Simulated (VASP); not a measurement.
# HfOs (Cmmm) in VASP: single point with PBEsol

Aim: the single point of HfOs with PBEsol.

Everything below comes from runs of VASP 6.6.1. Logs are shortened: lines on timing, memory, paths and dates and some standing lists are left out, and cuts for length are marked.

## Step 1: The cell of the first run

The structure is orthorhombic, space group Cmmm (No. 65). The conventional cell has a = 4.552 Å, b = 4.609 Å, c = 3.239 Å, α = 90.00°, β = 90.00°, γ = 90.00°. Hf (site symmetry mmm) has 8 Os at 2.79 to 2.82 Å and 6 Hf at 3.24 Å within 3.7 Å. Within 3.7 Å of Os (site symmetry mmm) lie 8 Hf at 2.79 to 2.82 Å and 6 Os at 3.24 Å.

## Step 2: Single point, PBEsol (strain +0.0125 x Voigt [0, 0, 0, 0, 0, 1])

The input, INCAR:

```
PREC = Accurate
ENCUT = 520
EDIFF = 1E-7
ISMEAR = 0
SIGMA = 0.15
LREAL = False
LASPH = True
NELM = 60
ALGO = Fast
ISIF = 2
LWAVE = False
LCHARG = False
GGA = PS
NBANDS = 16
```

The input, KPOINTS:

```
regular mesh
0
Gamma
  14 14 14
```

The input, POSCAR:

```
HfOs
1.0
    3.2390000000      0.0202437500      0.0000000000
    0.0202437500      3.2390000000      0.0000000000
    0.0000000000      0.0000000000      3.2390000000
Hf Os
1 1
Direct
    0.0000000000      0.0000000000      0.0000000000
    0.5000000000      0.5000000000      0.5000000000
```

Potentials or basis: VASP PAW PBE potentials, release 64 (Hf_pv, Os).

On the command line:

```bash
$ cat potpaw_PBE.64/Hf_pv/POTCAR potpaw_PBE.64/Os/POTCAR > POTCAR
$ mpirun -np 1 vasp_std > vasp.out
```

OUTCAR:

```text
PREC = Accurate
   ENCUT = 520
   EDIFF = 1E-7
   ISMEAR = 0
   LREAL = False
   LASPH = True
   NELM = 60
   ISIF = 2
   GGA = PS

 ion  position               nearest neighbor table
   1  0.000  0.000  0.000-   2 2.79   2 2.79   2 2.79   2 2.79   2 2.82   2 2.82   2 2.82   2 2.82

   2  0.500  0.500  0.500-   1 2.79   1 2.79   1 2.79   1 2.79   1 2.82   1 2.82   1 2.82   1 2.82

  LATTYP: Found a base centered orthorhombic cell.
 ALAT       =     4.5520087427
 B/A-ratio  =     1.0125786164
 C/A-ratio  =     0.7115539936

  Lattice vectors:

 A1 = (  -0.0202437500,  -3.2390000000,   0.0000000000)
 A2 = (   3.2390000000,   0.0202437500,   0.0000000000)
 A3 = (   0.0000000000,   0.0000000000,   3.2390000000)

Analysis of symmetry for initial positions (statically):
=====================================================================
 Subroutine PRICEL returns:
 Original cell was already a primitive cell.

 Routine SETGRP: Setting up the symmetry group for a
 base centered orthorhombic supercell.

 Subroutine GETGRP returns: Found  8 space group operations
 (whereof  8 operations were pure point group operations)
 out of a pool of  8 trial point group operations.

The static configuration has the point symmetry D_2h.

Analysis of symmetry for dynamics (positions and initial velocities):
=====================================================================
 Subroutine PRICEL returns:
 Original cell was already a primitive cell.

 Routine SETGRP: Setting up the symmetry group for a
 base centered orthorhombic supercell.

 Subroutine GETGRP returns: Found  8 space group operations
 (whereof  8 operations were pure point group operations)
 out of a pool of  8 trial point group operations.

The dynamic configuration has the point symmetry D_2h.

 Subroutine INISYM returns: Found  8 space group operations
 (whereof  8 operations are pure point group operations),
 and found     1 'primitive' translations

----------------------------------------------------------------------------------------

                                     Primitive cell

  volume of cell :      33.9794

  direct lattice vectors                    reciprocal lattice vectors
     3.239000000  0.020243750  0.000000000     0.308749325 -0.001929683  0.000000000
     0.020243750  3.239000000  0.000000000    -0.001929683  0.308749325  0.000000000
     0.000000000  0.000000000  3.239000000     0.000000000  0.000000000  0.308737265

  length of vectors
     3.239063261  3.239063261  3.239000000     0.308755355  0.308755355  0.308737265

  position of ions in fractional coordinates (direct lattice)
     0.000000000  0.000000000  0.000000000
     0.500000000  0.500000000  0.500000000

  ion indices of the primitive-cell ions
   primitive index   ion index
                 1           1
                 2           2

----------------------------------------------------------------------------------------

 KPOINTS: regular mesh

Automatic generation of k-mesh.
 Grid dimensions read from file:
 generate k-points for:   14   14   14

 Generating k-lattice:

  Cartesian coordinates                     Fractional coordinates (reciprocal lattice)
     0.022053523 -0.000137835  0.000000000     0.071428571  0.000000000  0.000000000
    -0.000137835  0.022053523  0.000000000     0.000000000  0.071428571  0.000000000
     0.000000000  0.000000000  0.022052662     0.000000000  0.000000000  0.071428571

  Length of vectors
     0.022053954  0.022053954  0.022052662

  Shift w.r.t. Gamma in fractional coordinates (k-lattice)
     0.000000000  0.000000000  0.000000000

 Subroutine IBZKPT returns following result:
 ===========================================

 Found    456 irreducible k-points:

 Following reciprocal coordinates:
            Coordinates               Weight
  0.000000  0.000000  0.000000      1.000000
  0.071429  0.000000  0.000000      4.000000
  0.142857 -0.000000  0.000000      4.000000
  0.214286  0.000000  0.000000      4.000000
  0.285714  0.000000  0.000000      4.000000
  0.357143  0.000000  0.000000      4.000000
[... 16 lines left out ...]
  0.214286  0.142857  0.000000      4.000000
  0.285714  0.142857  0.000000      4.000000
 [... further k-points ...]
   k-points           NKPTS =    456   k-points in BZ     NKDIM =    456   number of bands    NBANDS=     16
   number of dos      NEDOS =    301   number of ions     NIONS =      2
   total plane-waves  NPLWV =  13824
   dimension x,y,z NGX =    24 NGY =   24 NGZ =   24
   dimension x,y,z NGXF=    48 NGYF=   48 NGZF=   48
   ions per type =               1   1
   NGX,Y,Z   is equivalent  to a cutoff of  12.32, 12.32, 12.32 a.u.
   NGXF,Y,Z  is equivalent  to a cutoff of  24.64, 24.64, 24.64 a.u.
 SYSTEM =  unknown system
   PREC   = accura    normal or accurate (medium, high low for compatibility)
   ISTART =      0    job   : 0-new  1-cont  2-samecut
   ICHARG =      2    charge: 1-file 2-atom 10-const
   ISPIN  =      1    spin polarized calculation?
   LNONCOLLINEAR =      F non collinear calculations
   LSORBIT =      F    spin-orbit coupling
   LASPH  =      T    aspherical Exc in radial PAW
   ENCUT  =  520.0 eV  38.22 Ry    6.18 a.u.   6.02  6.02  6.02*2*pi/ulx,y,z
   NELM   =     60;   NELMIN=  2; NELMDL= -5     # of ELM steps
   EDIFF  = 0.1E-06   stopping-criterion for ELM
   LREAL  =      F    real-space projection
   EDIFFG = 0.1E-05   stopping-criterion for IOM
   NSW    =      0    number of steps for IOM
   IBRION =     -1    ionic relax: 0-MD 1-quasi-New 2-CG
   NFREE  =      0    steps in history (QN), initial steepest desc. (CG)
   ISIF   =      2    stress and relaxation
   ISYM   =      2    0-nonsym 1-usesym 2-fastsym
   POTIM  = 0.5000    time-step for ionic-motion
   TEBEG  =    0.0;   TEEND  =   0.0 temperature during run
   PSTRESS=    0.0 pullay stress
   NELECT =      18.0000    total number of electrons
   NUPDOWN=      -1.0000    fix difference up-down
   EMIN   =  10.00;   EMAX   =-10.00  energy-range for DOS
   EFERMI =   0.00;   METHOD = LEGACY
   ISMEAR =     0;   SIGMA  =   0.15  broadening in eV -4-tet -1-fermi 0-gaus
   EFERMI_NEDOS =   21; number of points for ismear=-14 and -15
   IALGO  =     68    algorithm
   IMIX   =      4    mixing-type and parameters
     AMIX     =   0.40;   BMIX     =  1.00
     AMIX_MAG =   1.60;   BMIX_MAG =  1.00
  volume/ion in A,a.u.               =      16.99       114.65
  Fermi-wavevector in a.u.,A,eV,Ry     =   1.324627  2.503183 23.873293  1.754638
  Thomas-Fermi vector in A             =   2.454148
   LORBIT       =      0    0 simple, 1 ext, 2 COOP (PROOUT), +10 PAW based schemes
   GGA     = PS    functional components
   LHFCALC =     F    Hartree Fock is set to
   AEXX    =    0.0000 exact exchange contribution
   IVDW    =     0    specifies the selected vdW correction
   LEPSILON=     F    determine dielectric tensor
   LRPA    =     F    only Hartree local field effects (RPA)
 non-spin polarized calculation
 RMM-DIIS sequential band-by-band and
 Gauss-broadening in eV      SIGMA  =   0.15
  energy-cutoff  :      520.00
  volume of cell :       33.98
 maximum number of plane-waves:       934
   NGX = 13   NGY = 13   NGZ = 13

 number of electron      18.0000002 magnetization

 Free energy of the ion-electron system (eV)
  ---------------------------------------------------
  ext. energy  EPLUGINS =         0.00000000
  ---------------------------------------------------
  free energy    TOTEN  =       -24.13828851 eV

  energy without entropy =      -24.13593267  energy(sigma->0) =      -24.13711059

 E-fermi :   6.9023     XC(G=0): -12.8726

 val. band max:        6.8476406807   @ k =   0.3571   0.0000   0.5000
 cond. band min:       6.9339464727   @ k =   0.4286   0.1429   0.5000
 fundamental gap:      0.0863057920
 Fermi energy:         6.9022885635

 k-point     1 :       0.0000    0.0000    0.0000
  band No.  band energies     occupation
      1     -23.3546      2.00000
      2     -23.3517      2.00000
      3     -23.3488      2.00000
      4      -2.0943      2.00000
      5       1.6150      2.00000
      6       1.6167      2.00000
[... 8 lines left out ...]
     15      14.9601      0.00000
     16      15.0179      0.00000

 k-point     2 :       0.0714    0.0000    0.0000
  band No.  band energies     occupation
      1     -23.3730      2.00000
      2     -23.3509      2.00000
      3     -23.3505      2.00000
      4      -1.9763      2.00000
      5       1.6698      2.00000
      6       1.7041      2.00000
[... 8 lines left out ...]
     15      14.5884      0.00000
     16      15.8000      0.00000

 k-point     3 :       0.1429   -0.0000    0.0000
  band No.  band energies     occupation
      1     -23.4309      2.00000
      2     -23.3487      2.00000
      3     -23.3486      2.00000
      4      -1.6300      2.00000
      5       1.8310      2.00000
      6       1.9501      2.00000
[... 8 lines left out ...]
     15      13.6366      0.00000
     16      17.2233      0.00000

 k-point     4 :       0.2143    0.0000    0.0000
  band No.  band energies     occupation
      1     -23.5138      2.00000
      2     -23.3456      2.00000
      3     -23.3455      2.00000
      4      -1.0780      2.00000
      5       2.0919      2.00000
      6       2.2988      2.00000
[... 8 lines left out ...]
     15      12.7105      0.00000
     16      18.8192      0.00000
[... 324 lines left out ...]
 k-point    22 :       0.1429    0.1429    0.0000
  band No.  band energies     occupation
      1     -23.4326      2.00000
      2     -23.4165      2.00000
      3     -23.3445      2.00000
      4      -1.2150      2.00000
      5       2.0429      2.00000
      6       2.2500      2.00000
[... 8 lines left out ...]
     15      14.8834      0.00000
     16      16.4149      0.00000

 k-point    23 :       0.2143    0.1429    0.0000
  band No.  band energies     occupation
      1     -23.5060      2.00000
      2     -23.4171      2.00000
      3     -23.3402      2.00000
      4      -0.7176      2.00000
      5       2.2495      2.00000
      6       2.6094      2.00000
[... 8 lines left out ...]
     15      14.1501      0.00000
     16      17.3527      0.00000

 k-point    24 :       0.2857    0.1429    0.0000
  band No.  band energies     occupation
      1     -23.5929      2.00000
      2     -23.4112      2.00000
      3     -23.3356      2.00000
      4      -0.0769      2.00000
      5       2.4855      2.00000
      6       2.9873      2.00000
[... 8 lines left out ...]
     15      13.3105      0.00000
     16      18.6014      0.00000

 [... further k-points ...]
[... 5 lines left out ...]
  --------------------------------------------------------------------------------------
  -------------------------------------------------------------------------------------
  Total       -0.8968822     -0.8968822     -0.8948451     -0.2870540      0.0000000      0.0000000
  in kB      -42.2892644    -42.2892644    -42.1932114    -13.5349997      0.0000000      0.0000000
  external PRESSURE =     -42.2572467 kB  Pullay stress =       0.0000000 kB

 VOLUME and BASIS-vectors are now :
 -----------------------------------------------------------------------------
  energy-cutoff  :      520.00
  volume of cell :       33.98
      direct lattice vectors                 reciprocal lattice vectors
     3.239000000  0.020243750  0.000000000     0.308749325 -0.001929683  0.000000000
     0.020243750  3.239000000  0.000000000    -0.001929683  0.308749325  0.000000000
     0.000000000  0.000000000  3.239000000     0.000000000  0.000000000  0.308737265

 POSITION                                       TOTAL-FORCE (eV/Angst)
 -----------------------------------------------------------------------------------
      0.00000      0.00000      0.00000         0.000000      0.000000      0.000000
      1.62962      1.62962      1.61950        -0.000000      0.000000      0.000000
 -----------------------------------------------------------------------------------
    total drift:                                0.000000      0.000000     -0.000000

  FREE ENERGIE OF THE ION-ELECTRON SYSTEM (eV)
  ---------------------------------------------------
  free  energy   TOTEN  =       -24.1382885141 eV

  energy  without entropy=      -24.1359326733  energy(sigma->0) =      -24.13711059
```

It took 3.3 min on 1 thread of AMD EPYC 7R13, shared host; peak memory 0.34 GiB.

Results:

- Free energy: -24.1383 eV
- Pressure: -4.2 GPa
- Band gap on the k mesh: zero (bands 9 and 10 overlap by 1.40 eV)

Stress tensor (GPa, compression positive):
```
-4.23 -1.35  0.00
-1.35 -4.23  0.00
 0.00  0.00 -4.22
```

Levels at points of the mesh, in eV from the Fermi level:
```csv
k point,band 6,band 7,band 8,band 9,band 10,band 11,band 12,band 13
"(0.00, 0.00, 0.00)",-5.29,-1.61,-1.53,-1.45,2.54,2.55,6.01,6.11
"(0.50, 0.00, 0.00)",-3.55,-1.72,-1.72,-0.91,-0.62,1.09,1.40,1.41
"(0.50, 0.50, 0.00)",-3.34,-3.28,0.56,0.72,0.80,0.99,3.33,6.15
"(0.00, 0.00, 0.50)",-3.55,-1.72,-1.72,-0.91,-0.62,1.09,1.39,1.42
"(0.50, 0.00, 0.50)",-3.31,-3.31,0.56,0.72,0.90,0.90,3.33,6.15
"(0.50, 0.50, 0.50)",-3.11,-2.06,-2.01,-1.97,0.66,0.66,4.23,6.37
```

Caveat: the cell differs from its parent crystal (strain +0.0125 x Voigt [0, 0, 0, 0, 0, 1]); the cell stands under tension; the PAW data sets were made with another functional, which shifts forces and pressure a little; spin-orbit coupling is left out, which moves the levels of the heavy elements.

The gap in the log of VASP goes by the Fermi energy; the results here count the filled bands.